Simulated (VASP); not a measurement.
# Relaxed cell of SnAu: a test of cutoff and mesh, part 2 of 2

How far does the relaxed cell of SnAu depend on cutoff and k mesh? The starting structure is a measured crystal structure from the Crystallography Open Database. The first relaxation on each setting starts from this cell expanded by 3 % in volume.

VASP 6.6.1.

Results so far: reference 22.56 Å³ an atom; a cutoff of 240 eV 22.39 Å³ an atom; a 5×5×4 mesh 22.52 Å³ an atom.

## Step 5: Relaxation with a cutoff of 600 eV (continued)

Level of this step: PBEsol; plane waves and PAW (Au, Sn_d) (VASP).

Parts of OUTCAR (step 5):

```text
  Total       -0.0159585     -0.0159585     -0.0006098      0.0000000      0.0000000      0.0000000
  in kB       -0.2833650     -0.2833650     -0.0108285      0.0000000      0.0000000      0.0000000
  external PRESSURE =      -0.1925195 kB  Pullay stress =       0.0000000 kB

 POSITION                                       TOTAL-FORCE (eV/Angst)
 -----------------------------------------------------------------------------------
      4.33731      0.00000      2.76920         0.000000      0.000000      0.000000
      4.33731      0.00000      0.00000         0.000000      0.000000      0.000000
      2.16866      1.25207      4.15380        -0.000000      0.000000     -0.000000
     -0.00000      2.50415      1.38460         0.000000     -0.000000      0.000000
 -----------------------------------------------------------------------------------
    total drift:                               -0.000000      0.000000      0.000000

  FREE ENERGIE OF THE ION-ELECTRON SYSTEM (eV)
  ---------------------------------------------------
  free  energy   TOTEN  =       -17.1576618303 eV

  energy  without entropy=      -17.1554097727  energy(sigma->0) =      -17.15691114

[... 2 parts as in an earlier step ...]

[... 2 further parts left out ...]
[key lines of the parts left out:]
E-fermi :   8.3350
```

With a cutoff of 600 eV the cell ends at 22.558 Å³ an atom, +0.00 % from the reference.

## Step 6: Relaxation with a 14×14×10 mesh

Against step 2 the input has a 14×14×10 mesh.

File INCAR:

```
SYSTEM = SnAu
PREC = Accurate
ENCUT = 450
EDIFF = 1E-06
NELM = 100
ISMEAR = 1
SIGMA = 0.15
LREAL = .FALSE.
ALGO = Normal
GGA = PS
NBANDS = 31
LORBIT = 11
LWAVE = .FALSE.
LCHARG = .FALSE.
KPAR = 4
IBRION = 2
NSW = 50
ISIF = 3
EDIFFG = -0.004
```

File POSCAR:

```
SnAu
1.0
    4.3658047640      0.0000000000      0.0000000000
   -2.1829023820      3.7808978336      0.0000000000
    0.0000000000      0.0000000000      5.5776867249
Au Sn
2 2
Direct
    0.0000000000      0.0000000000      0.5000000000
    0.0000000000      0.0000000000      0.0000000000
    0.6666666667      0.3333333333      0.7500000000
    0.3333333333      0.6666666667      0.2500000000
```

File KPOINTS:

```
Automatic mesh
0
Gamma
14 14 10
0 0 0
```

Potentials, in the order of the species: Au and Sn_d (PBE family, release 64).

Command:

```console
> mpirun -np 4 vasp_std
```

Output:

```text
[... set-up lines as in an earlier step ...]
 entering main loop
       N       E                     dE             d eps       ncg     rms          rms(c)
DAV:   1     0.474403232047E+03    0.47440E+03   -0.22406E+04  9602   0.210E+03
DAV:   2     0.379950026931E+02   -0.43641E+03   -0.41872E+03  9113   0.571E+02
DAV:   3    -0.163789226462E+02   -0.54374E+02   -0.52993E+02 10274   0.166E+02
DAV:   4    -0.183806378563E+02   -0.20017E+01   -0.19931E+01 10049   0.344E+01
[...]
DAV:  10    -0.171452296355E+02    0.10963E-03   -0.15475E-03 10914   0.391E-01    0.413E-02
DAV:  11    -0.171452311542E+02   -0.15187E-05   -0.42570E-05 10010   0.576E-02    0.157E-02
DAV:  12    -0.171452313632E+02   -0.20901E-06   -0.58119E-06 10223   0.254E-02
   1 F= -.17145231E+02 E0= -.17145431E+02  d E =-.171452E+02
[... from here on, the cycles between the ionic steps are left out ...]
   2 F= -.17148400E+02 E0= -.17148190E+02  d E =-.316877E-02
   3 F= -.17154546E+02 E0= -.17154514E+02  d E =-.931441E-02
   4 F= -.17154535E+02 E0= -.17154497E+02  d E =-.930411E-02
   5 F= -.17154662E+02 E0= -.17154620E+02  d E =-.126621E-03
   6 F= -.17154661E+02 E0= -.17154619E+02  d E =-.125538E-03
   7 F= -.17154663E+02 E0= -.17154621E+02  d E =-.127073E-03
   8 F= -.17154710E+02 E0= -.17154645E+02  d E =-.477629E-04
 trial-energy change:   -0.000048  1 .order   -0.000044   -0.000080   -0.000008
 step:   1.0358(harm=  1.0358)  dis= 0.00000  next Energy=   -17.154707 (dE=-0.443E-04)
 reached required accuracy - stopping structural energy minimisation
```

It took 2.4 min on 4 MPI ranks of Intel Xeon 6975P-C (Granite Rapids), shared host; peak memory 1.6 GiB.

From OUTCAR (step 6):

```text
  Total       -0.0079521     -0.0079521     -0.0091043      0.0000000      0.0000000      0.0000000
  in kB       -0.1411211     -0.1411211     -0.1615680      0.0000000      0.0000000      0.0000000
  external PRESSURE =      -0.1479367 kB  Pullay stress =       0.0000000 kB

 POSITION                                       TOTAL-FORCE (eV/Angst)
 -----------------------------------------------------------------------------------
     -2.16624      3.75203      2.77695        -0.000000      0.000000      0.000000
     -2.16624      3.75203      5.55389        -0.000000      0.000000      0.000000
      2.16624      1.25068      4.16542         0.000000     -0.000000      0.000000
     -0.00000      2.50135      1.38847        -0.000000      0.000000     -0.000000
 -----------------------------------------------------------------------------------
    total drift:                               -0.000000      0.000000     -0.000000

  FREE ENERGIE OF THE ION-ELECTRON SYSTEM (eV)
  ---------------------------------------------------
  free  energy   TOTEN  =       -17.1547103131 eV

  energy  without entropy=      -17.1545152905  energy(sigma->0) =      -17.15464531

[... 1 part as in an earlier step ...]

[... 3 further parts left out ...]
[key lines of the parts left out:]
E-fermi :   8.3608
```

With a 14×14×10 mesh the cell ends at 22.570 Å³ an atom, +0.05 % from the reference.

## Step 7: All runs side by side

| run | volume (Å³/atom) | change (%) | pressure left (GPa) | core minutes |
| --- | --- | --- | --- | --- |
| reference | 22.558 | - | -0.02 | 3.73 |
| a cutoff of 240 eV | 22.392 | -0.74 | -0.01 | 1.4 |
| a 5×5×4 mesh | 22.521 | -0.16 | -0.01 | 1.67 |
| a cutoff of 600 eV | 22.558 | 0.0 | -0.02 | 5.6 |
| a 14×14×10 mesh | 22.57 | 0.05 | -0.01 | 9.47 |

Core minutes are wall time times ranks, summed over the relaxations behind a row (those for a bulk modulus apart), on shared hosts.

## Step 8: What came out

```json
{
  "volume of the reference": "22.56 Å³/atom",
  "volume against the reference, a cutoff of 240 eV": "-0.74 %",
  "volume against the reference, a 5×5×4 mesh": "-0.16 %",
  "volume against the reference, a cutoff of 600 eV": "+0.00 %",
  "volume against the reference, a 14×14×10 mesh": "+0.05 %"
}
```

In words: The volume moves most with a cutoff of 240 eV: -0.74 % against the reference (450 eV, 10×10×6 mesh). On finer settings it changes by +0.00 % with a cutoff of 600 eV and +0.05 % with a 14×14×10 mesh. A cell that shrinks at the lower cutoff is the usual mark of Pulay stress, the error that a plane-wave basis makes when it is kept while the volume changes. Further runs on this material are not shown.

[Lines on the potential files, build, host, timing and source positions are cut from VASP's logs without a mark.]

[Logs are printed without paths, hosts, clocks, repeated set-up lines and the standing remarks that a program may print on its own settings, such as how far it seeks lower states.]

[Hosts, paths, dates, database ids (printed as entryN), source tags and the programs' standing remarks are cut or masked in the printed files.]
